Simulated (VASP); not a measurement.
# YAu (Pm-3m) in VASP: notebook

YAu is run at these levels: r2SCAN; tasks: relaxation of cell and atoms, relaxation of the atoms.

Everything below comes from runs of VASP 6.6.1. Logs are shortened: lines on timing, memory, paths and dates and some standing lists are left out, and cuts for length are marked.

## (1) The cell of the first run

Symmetry: Pm-3m, No. 221, cubic system. Conventional cell: a = 3.559 Å, b = 3.559 Å, c = 3.559 Å, α = 90.00°, β = 90.00°, γ = 90.00°. Y (site symmetry m-3m) has 8 Au at 3.08 Å and 6 Y at 3.56 Å within 4.1 Å. Au (site symmetry m-3m) has 8 Y at 3.08 Å and 6 Au at 3.56 Å within 4.1 Å.

## (2) Relaxation of cell and atoms, r2SCAN

POSCAR reads:

```
YAu
1.0
    3.5590000000      0.0000000000      0.0000000000
    0.0000000000      3.5590000000      0.0000000000
    0.0000000000      0.0000000000      3.5590000000
Y Au
1 1
Direct
    0.5000000000      0.5000000000      0.5000000000
    0.0000000000      0.0000000000      0.0000000000
```

INCAR.step1 reads:

```
ALGO = Normal
EDIFF = 1E-4
ENCUT = 600
GGA = PE
ISMEAR = -1
LASPH = True
LCHARG = False
LREAL = False
LWAVE = True
NELM = 100
PREC = Accurate
SIGMA = 0.1
```

INCAR.step2 reads:

```
ALGO = Normal
EDIFF = 1E-6
EDIFFG = -0.01
ENCUT = 600
IBRION = 2
ISIF = 3
ISMEAR = -1
ISTART = 1
LASPH = True
LCHARG = False
LMIXTAU = True
LREAL = False
LWAVE = False
METAGGA = R2SCAN
NELM = 100
NSW = 80
PREC = Accurate
SIGMA = 0.1
```

KPOINTS reads:

```
k-points
0
Gamma
  9 9 9
```

Potentials or basis: VASP PAW PBE potentials, release 64 (Y_sv, Au).

Run with:

```console
$ cat potpaw_PBE.64/Y_sv/POTCAR potpaw_PBE.64/Au/POTCAR > POTCAR
$ cp INCAR.step1 INCAR
$ mpirun -np 1 vasp_std > vasp.out
$ cp INCAR.step2 INCAR
$ mpirun -np 1 vasp_std > vasp.out
```

OUTCAR:

```text
EDIFF = 1E-6
   EDIFFG = -0.01
   ENCUT = 600
   IBRION = 2
   ISIF = 3
   ISMEAR = -1
   ISTART = 1
   LASPH = True
   LREAL = False
   METAGGA = R2SCAN
   NELM = 100
   NSW = 80
   PREC = Accurate

 ion  position               nearest neighbor table
   1  0.500  0.500  0.500-   2 3.08   2 3.08   2 3.08   2 3.08   2 3.08   2 3.08   2 3.08   2 3.08

   2  0.000  0.000  0.000-   1 3.08   1 3.08   1 3.08   1 3.08   1 3.08   1 3.08   1 3.08   1 3.08

  LATTYP: Found a simple cubic cell.
 ALAT       =     3.5590000000

  Lattice vectors:

 A1 = (   3.5590000000,   0.0000000000,   0.0000000000)
 A2 = (   0.0000000000,   3.5590000000,   0.0000000000)
 A3 = (   0.0000000000,   0.0000000000,   3.5590000000)

Analysis of symmetry for initial positions (statically):
=====================================================================
 Subroutine PRICEL returns:
 Original cell was already a primitive cell.

 Routine SETGRP: Setting up the symmetry group for a
 simple cubic supercell.

 Subroutine GETGRP returns: Found 48 space group operations
 (whereof 48 operations were pure point group operations)
 out of a pool of 48 trial point group operations.

The static configuration has the point symmetry O_h .

Analysis of symmetry for dynamics (positions and initial velocities):
=====================================================================
 Subroutine PRICEL returns:
 Original cell was already a primitive cell.

 Routine SETGRP: Setting up the symmetry group for a
 simple cubic supercell.

 Subroutine GETGRP returns: Found 48 space group operations
 (whereof 48 operations were pure point group operations)
 out of a pool of 48 trial point group operations.

The dynamic configuration has the point symmetry O_h .

 Subroutine INISYM returns: Found 48 space group operations
 (whereof 48 operations are pure point group operations),
 and found     1 'primitive' translations

----------------------------------------------------------------------------------------

                                     Primitive cell

  volume of cell :      45.0800

  direct lattice vectors                    reciprocal lattice vectors
     3.559000000  0.000000000  0.000000000     0.280977803  0.000000000  0.000000000
     0.000000000  3.559000000  0.000000000     0.000000000  0.280977803  0.000000000
     0.000000000  0.000000000  3.559000000     0.000000000  0.000000000  0.280977803

  length of vectors
     3.559000000  3.559000000  3.559000000     0.280977803  0.280977803  0.280977803

[... 102 lines left out ...]
  Fermi-wavevector in a.u.,A,eV,Ry     =   1.288905  2.435678 22.603050  1.661277
  Thomas-Fermi vector in A             =   2.420831
   LORBIT       =      0    0 simple, 1 ext, 2 COOP (PROOUT), +10 PAW based schemes
   METAGGA = R2SCAN    functional components
   LHFCALC =     F    Hartree Fock is set to
   AEXX    =    0.0000 exact exchange contribution
   IVDW    =     0    specifies the selected vdW correction
   LEPSILON=     F    determine dielectric tensor
   LRPA    =     F    only Hartree local field effects (RPA)
 conjugate gradient relaxation of ions
 non-spin polarized calculation
  energy-cutoff  :      600.00
  volume of cell :       45.08
 maximum number of plane-waves:      1514
   NGX = 15   NGY = 15   NGZ = 15

--------------------------------------- Ionic step        1  -------------------------------------------

 number of electron      22.0000002 magnetization

 Free energy of the ion-electron system (eV)
  ---------------------------------------------------
  ext. energy  EPLUGINS =         0.00000000
  ---------------------------------------------------
  free energy    TOTEN  =       -72.77436758 eV

  energy without entropy =      -72.73706899  energy(sigma->0) =      -72.75571828

------------------------ aborting loop because EDIFF is reached ----------------------------------------

  FORCE on cell =-STRESS in cart. coord.  units (eV):
  Direction    XX          YY          ZZ          XY          YZ          ZX
  --------------------------------------------------------------------------------------
  -------------------------------------------------------------------------------------
  Total        0.6374974      0.6374974      0.6374974     -0.0000000     -0.0000000     -0.0000000
  in kB       22.6571382     22.6571382     22.6571382     -0.0000000     -0.0000000     -0.0000000
  external PRESSURE =      22.6571382 kB  Pullay stress =       0.0000000 kB
[... 59 lines left out ...]
--------------------------------------- Ionic step        3  -------------------------------------------

 number of electron      21.9999996 magnetization

 Free energy of the ion-electron system (eV)
  ---------------------------------------------------
  ext. energy  EPLUGINS =         0.00000000
  ---------------------------------------------------
  free energy    TOTEN  =       -72.78156895 eV

  energy without entropy =      -72.74400946  energy(sigma->0) =      -72.76278921

 E-fermi :   6.1349     XC(G=0): -11.7414

 val. band max:        6.0773133706   @ k =   0.4444   0.4444   0.0000
 cond. band min:       6.1879457024   @ k =   0.3333   0.3333   0.2222
 fundamental gap:      0.1106323318
 Fermi energy:         6.1348723123

 k-point     1 :       0.0000    0.0000    0.0000
  band No.  band energies     occupation
      1     -38.5380      2.00000
      2     -17.7249      2.00000
      3     -17.7249      2.00000
      4     -17.7249      2.00000
      5      -1.6860      2.00000
      6       0.2735      2.00000
      7       0.2735      2.00000
      8       1.5097      2.00000
      9       1.5097      2.00000
     10       1.5097      2.00000
     11       7.3063      0.00002
     12       7.3063      0.00002
     13      10.8094      0.00000
     14      10.8094      0.00000
[... 401 lines left out ...]
      2     -17.9966      2.00000
      3     -17.9202      2.00000
      4     -17.7129      2.00000
      5       0.3283      2.00000
      6       0.5229      2.00000
      7       1.0346      2.00000
      8       1.1042      2.00000
      9       1.7515      2.00000
     10       2.7751      2.00000
     11       5.2652      1.99967
     12       6.5981      0.01927
     13       7.9990      0.00000
     14       9.6415      0.00000
     15      10.0753      0.00000

 [... further k-points ...]

------------------------ aborting loop because EDIFF is reached ----------------------------------------

  FORCE on cell =-STRESS in cart. coord.  units (eV):
  Direction    XX          YY          ZZ          XY          YZ          ZX
  --------------------------------------------------------------------------------------
  -------------------------------------------------------------------------------------
  Total       -0.0062730     -0.0062730     -0.0062730      0.0000000      0.0000000      0.0000000
  in kB       -0.2178463     -0.2178463     -0.2178463      0.0000000      0.0000000      0.0000000
  external PRESSURE =      -0.2178463 kB  Pullay stress =       0.0000000 kB
[... 17 lines left out ...]
  FREE ENERGIE OF THE ION-ELECTRON SYSTEM (eV)
  ---------------------------------------------------
  free  energy   TOTEN  =       -72.7815689467 eV

  energy  without entropy=      -72.7440094644  energy(sigma->0) =      -72.76278921

 reached required accuracy - stopping structural energy minimisation
```

OUTCAR.step1:

```text
EDIFF = 1E-4
   ENCUT = 600
   GGA = PE
   ISMEAR = -1
   LASPH = True
[... 653 lines left out ...]
      1.77950      1.77950      1.77950         0.000000      0.000000      0.000000
      0.00000      0.00000      0.00000         0.000000      0.000000      0.000000
 -----------------------------------------------------------------------------------
    total drift:                               -0.000000      0.000000      0.000000

  FREE ENERGIE OF THE ION-ELECTRON SYSTEM (eV)
  ---------------------------------------------------
  free  energy   TOTEN  =       -11.4129262186 eV

  energy  without entropy=      -11.3715750448  energy(sigma->0) =      -11.39225063
```

OSZICAR.step1:

```text
N       E                     dE             d eps       ncg     rms          rms(c)
DAV:   1     0.113168815355E+03    0.11317E+03   -0.12537E+04  1058   0.157E+03
DAV:   2    -0.730720385680E+01   -0.12048E+03   -0.11741E+03  1323   0.314E+02
DAV:   3    -0.120153720539E+02   -0.47082E+01   -0.46796E+01  1611   0.489E+01
DAV:   4    -0.121821725280E+02   -0.16680E+00   -0.16670E+00  1275   0.695E+00
DAV:   5    -0.121858792719E+02   -0.37067E-02   -0.37066E-02  1527   0.880E-01    0.333E+01
DAV:   6    -0.115414524306E+02    0.64443E+00   -0.19927E+00  1057   0.116E+01    0.181E+01
DAV:   7    -0.114170245471E+02    0.12443E+00   -0.55593E-01  1427   0.456E+00    0.681E+00
DAV:   8    -0.114178884948E+02   -0.86395E-03   -0.10275E-01  1227   0.253E+00    0.987E-01
DAV:   9    -0.114130230699E+02    0.48654E-02   -0.32854E-02  1162   0.135E+00    0.338E-01
DAV:  10    -0.114129022230E+02    0.12085E-03   -0.12857E-03  1177   0.266E-01    0.820E-02
DAV:  11    -0.114129262186E+02   -0.23996E-04   -0.63365E-05   665   0.787E-02
   1 F= -.11412926E+02 E0= -.11392251E+02  d E =-.413512E-01
```

Wall time 1.9 min (1 thread of Intel Xeon 6975P-C (Granite Rapids), shared host); peak memory 0.2 GiB.

What came out:

```
Free energy                           : -72.7816 eV
Relaxed volume                        : 23.07 Å³/atom
Relaxed cell                          : a = 3.587 Å, b = 3.587 Å, c = 3.587 Å, α = 90.00°, β = 90.00°, γ = 90.00°
Space group after relaxing (to 0.1 Å) : Pm-3m (No. 221)
Energy gained by relaxing             : 3.6 meV/atom
Ionic steps                           : 3
Pressure after relaxing               : 0.0 GPa
Band gap on the k mesh                : zero (bands 11 and 12 overlap by 2.73 eV)
```

The path:
```csv
step,energy change (eV),largest force (eV/Å),pressure (GPa),volume (Å³)
1,0.0000,0.0000,2.27,45.08
2,-0.0001,0.0000,-2.18,47.19
3,-0.0072,0.0000,-0.02,46.14
```

Final structure:
```yaml
crystal:
  lattice:
    - [3.58655, 0.00000, 0.00000]
    - [0.00000, 3.58655, 0.00000]
    - [0.00000, 0.00000, 3.58655]
  atoms:
    - { symbol: Y, position: [0.50000, 0.50000, 0.50000] }
    - { symbol: Au, position: [0.00000, 0.00000, 0.00000] }
```

Caveat: the PAW data sets were made with another functional, which shifts forces and pressure a little; spin-orbit coupling is left out, which moves the levels of the heavy elements. Zero-point motion and thermal expansion aren't in these numbers.

## (3) Relaxation of the atoms, r2SCAN

This run uses another cell than the first one, of 21.68 Å³/atom.

POSCAR reads:

```
YAu
1.0
    3.5130834800      0.0000000000      0.0000000000
    0.0000000000      3.5130834800      0.0000000000
    0.0000000000      0.0000000000      3.5130834800
Y Au
1 1
Direct
    0.5000000000      0.5000000000      0.5000000000
    0.0000000000      0.0000000000      0.0000000000
```

INCAR.step1 reads:

```
SYSTEM = YAu
ALGO = Normal ; EDIFF = 1E-4
ENCUT = 520 ; GGA = PE
ISMEAR = -1 ; LASPH = .TRUE.
LCHARG = .FALSE. ; LREAL = .FALSE.
LWAVE = .TRUE. ; NELM = 80
PREC = Accurate ; SIGMA = 0.1
```

INCAR.step2 reads:

```
SYSTEM = YAu
ALGO = Normal ; EDIFF = 1E-7
EDIFFG = -0.01 ; ENCUT = 520
IBRION = 2 ; ISIF = 2
ISMEAR = -1 ; ISTART = 1
LASPH = .TRUE. ; LCHARG = .FALSE.
LMIXTAU = .TRUE. ; LREAL = .FALSE.
LWAVE = .FALSE. ; METAGGA = R2SCAN
NELM = 80 ; NSW = 50
PREC = Accurate ; SIGMA = 0.1
```

KPOINTS reads:

```
k-points
0
G
  9 9 9
  0 0 0
```

Potentials or basis: VASP PAW PBE potentials, release 64 (Y_sv, Au).

Run with:

```console
$ cat potpaw_PBE.64/Y_sv/POTCAR potpaw_PBE.64/Au/POTCAR > POTCAR
$ cp INCAR.step1 INCAR
$ mpirun -np 1 vasp_std > vasp.out
$ cp INCAR.step2 INCAR
$ mpirun -np 1 vasp_std > vasp.out
```

OUTCAR:

```text
SYSTEM = YAu
   EDIFF = 1E-7
   EDIFFG = -0.01
   ENCUT = 520
   IBRION = 2
   ISIF = 2
   ISMEAR = -1
   ISTART = 1
   LASPH = .TRUE.
   LREAL = .FALSE.
   METAGGA = R2SCAN
   NELM = 80
   NSW = 50
   PREC = Accurate

 ion  position               nearest neighbor table
   1  0.500  0.500  0.500-   2 3.04   2 3.04   2 3.04   2 3.04   2 3.04   2 3.04   2 3.04   2 3.04

   2  0.000  0.000  0.000-   1 3.04   1 3.04   1 3.04   1 3.04   1 3.04   1 3.04   1 3.04   1 3.04

  LATTYP: Found a simple cubic cell.
[... 625 lines left out ...]

  FORCE on cell =-STRESS in cart. coord.  units (eV):
  Direction    XX          YY          ZZ          XY          YZ          ZX
  --------------------------------------------------------------------------------------
  -------------------------------------------------------------------------------------
  Total        1.8068636      1.8068636      1.8068636      0.0000000     -0.0000000      0.0000000
  in kB       66.7683338     66.7683338     66.7683338      0.0000000     -0.0000000      0.0000000
  external PRESSURE =      66.7683338 kB  Pullay stress =       0.0000000 kB

 VOLUME and BASIS-vectors are now :
 -----------------------------------------------------------------------------
  energy-cutoff  :      520.00
  volume of cell :       43.36
      direct lattice vectors                 reciprocal lattice vectors
     3.513083480  0.000000000  0.000000000     0.284650224  0.000000000  0.000000000
     0.000000000  3.513083480  0.000000000     0.000000000  0.284650224  0.000000000
     0.000000000  0.000000000  3.513083480     0.000000000  0.000000000  0.284650224

 POSITION                                       TOTAL-FORCE (eV/Angst)
 -----------------------------------------------------------------------------------
      1.75654      1.75654      1.75654         0.000000      0.000000      0.000000
      0.00000      0.00000      0.00000         0.000000      0.000000      0.000000
 -----------------------------------------------------------------------------------
    total drift:                               -0.000000      0.000000      0.000000

  FREE ENERGIE OF THE ION-ELECTRON SYSTEM (eV)
  ---------------------------------------------------
  free  energy   TOTEN  =       -72.7267368039 eV

  energy  without entropy=      -72.6898348795  energy(sigma->0) =      -72.70828584

 reached required accuracy - stopping structural energy minimisation
```

OSZICAR.step1:

```text
N       E                     dE             d eps       ncg     rms          rms(c)
DAV:   1     0.102692479570E+03    0.10269E+03   -0.11782E+04  1106   0.142E+03
DAV:   2    -0.817444436562E+01   -0.11087E+03   -0.10876E+03  1422   0.291E+02
DAV:   3    -0.119397281087E+02   -0.37653E+01   -0.37296E+01  1414   0.447E+01
DAV:   4    -0.121156302362E+02   -0.17590E+00   -0.17572E+00  1371   0.713E+00
DAV:   5    -0.121193377016E+02   -0.37075E-02   -0.37074E-02  1439   0.934E-01    0.355E+01
DAV:   6    -0.114764980055E+02    0.64284E+00   -0.20807E+00  1050   0.119E+01    0.191E+01
DAV:   7    -0.113575899875E+02    0.11891E+00   -0.51626E-01  1429   0.455E+00    0.702E+00
DAV:   8    -0.113574090621E+02    0.18093E-03   -0.98907E-02  1227   0.252E+00    0.964E-01
DAV:   9    -0.113531407883E+02    0.42683E-02   -0.29180E-02  1155   0.129E+00    0.379E-01
DAV:  10    -0.113530218727E+02    0.11892E-03   -0.11876E-03  1176   0.259E-01    0.870E-02
DAV:  11    -0.113530454037E+02   -0.23531E-04   -0.60936E-05   658   0.784E-02
   1 F= -.11353045E+02 E0= -.11332318E+02  d E =-.414544E-01
```

Wall time 46 s (1 thread of Intel Xeon 6975P-C (Granite Rapids), shared host); peak memory 0.19 GiB.

What came out:

| Quantity | Value |
| --- | --- |
| Free energy | -72.7267 eV |
| Pressure after relaxing | 6.7 GPa |
| Band gap on the k mesh | zero (bands 11 and 12 overlap by 2.96 eV) |

Final structure:
```
CELL_PARAMETERS angstrom
3.51308 0.00000 0.00000
0.00000 3.51308 0.00000
0.00000 0.00000 3.51308
ATOMIC_POSITIONS crystal
Y 0.50000 0.50000 0.50000
Au 0.00000 0.00000 0.00000
```

Caveat: the relaxation stopped at its first step, so nothing moved; the PAW data sets were made with another functional, which shifts forces and pressure a little; spin-orbit coupling is left out, which moves the levels of the heavy elements.

The gap in the log of VASP goes by the Fermi energy; the results here count the filled bands.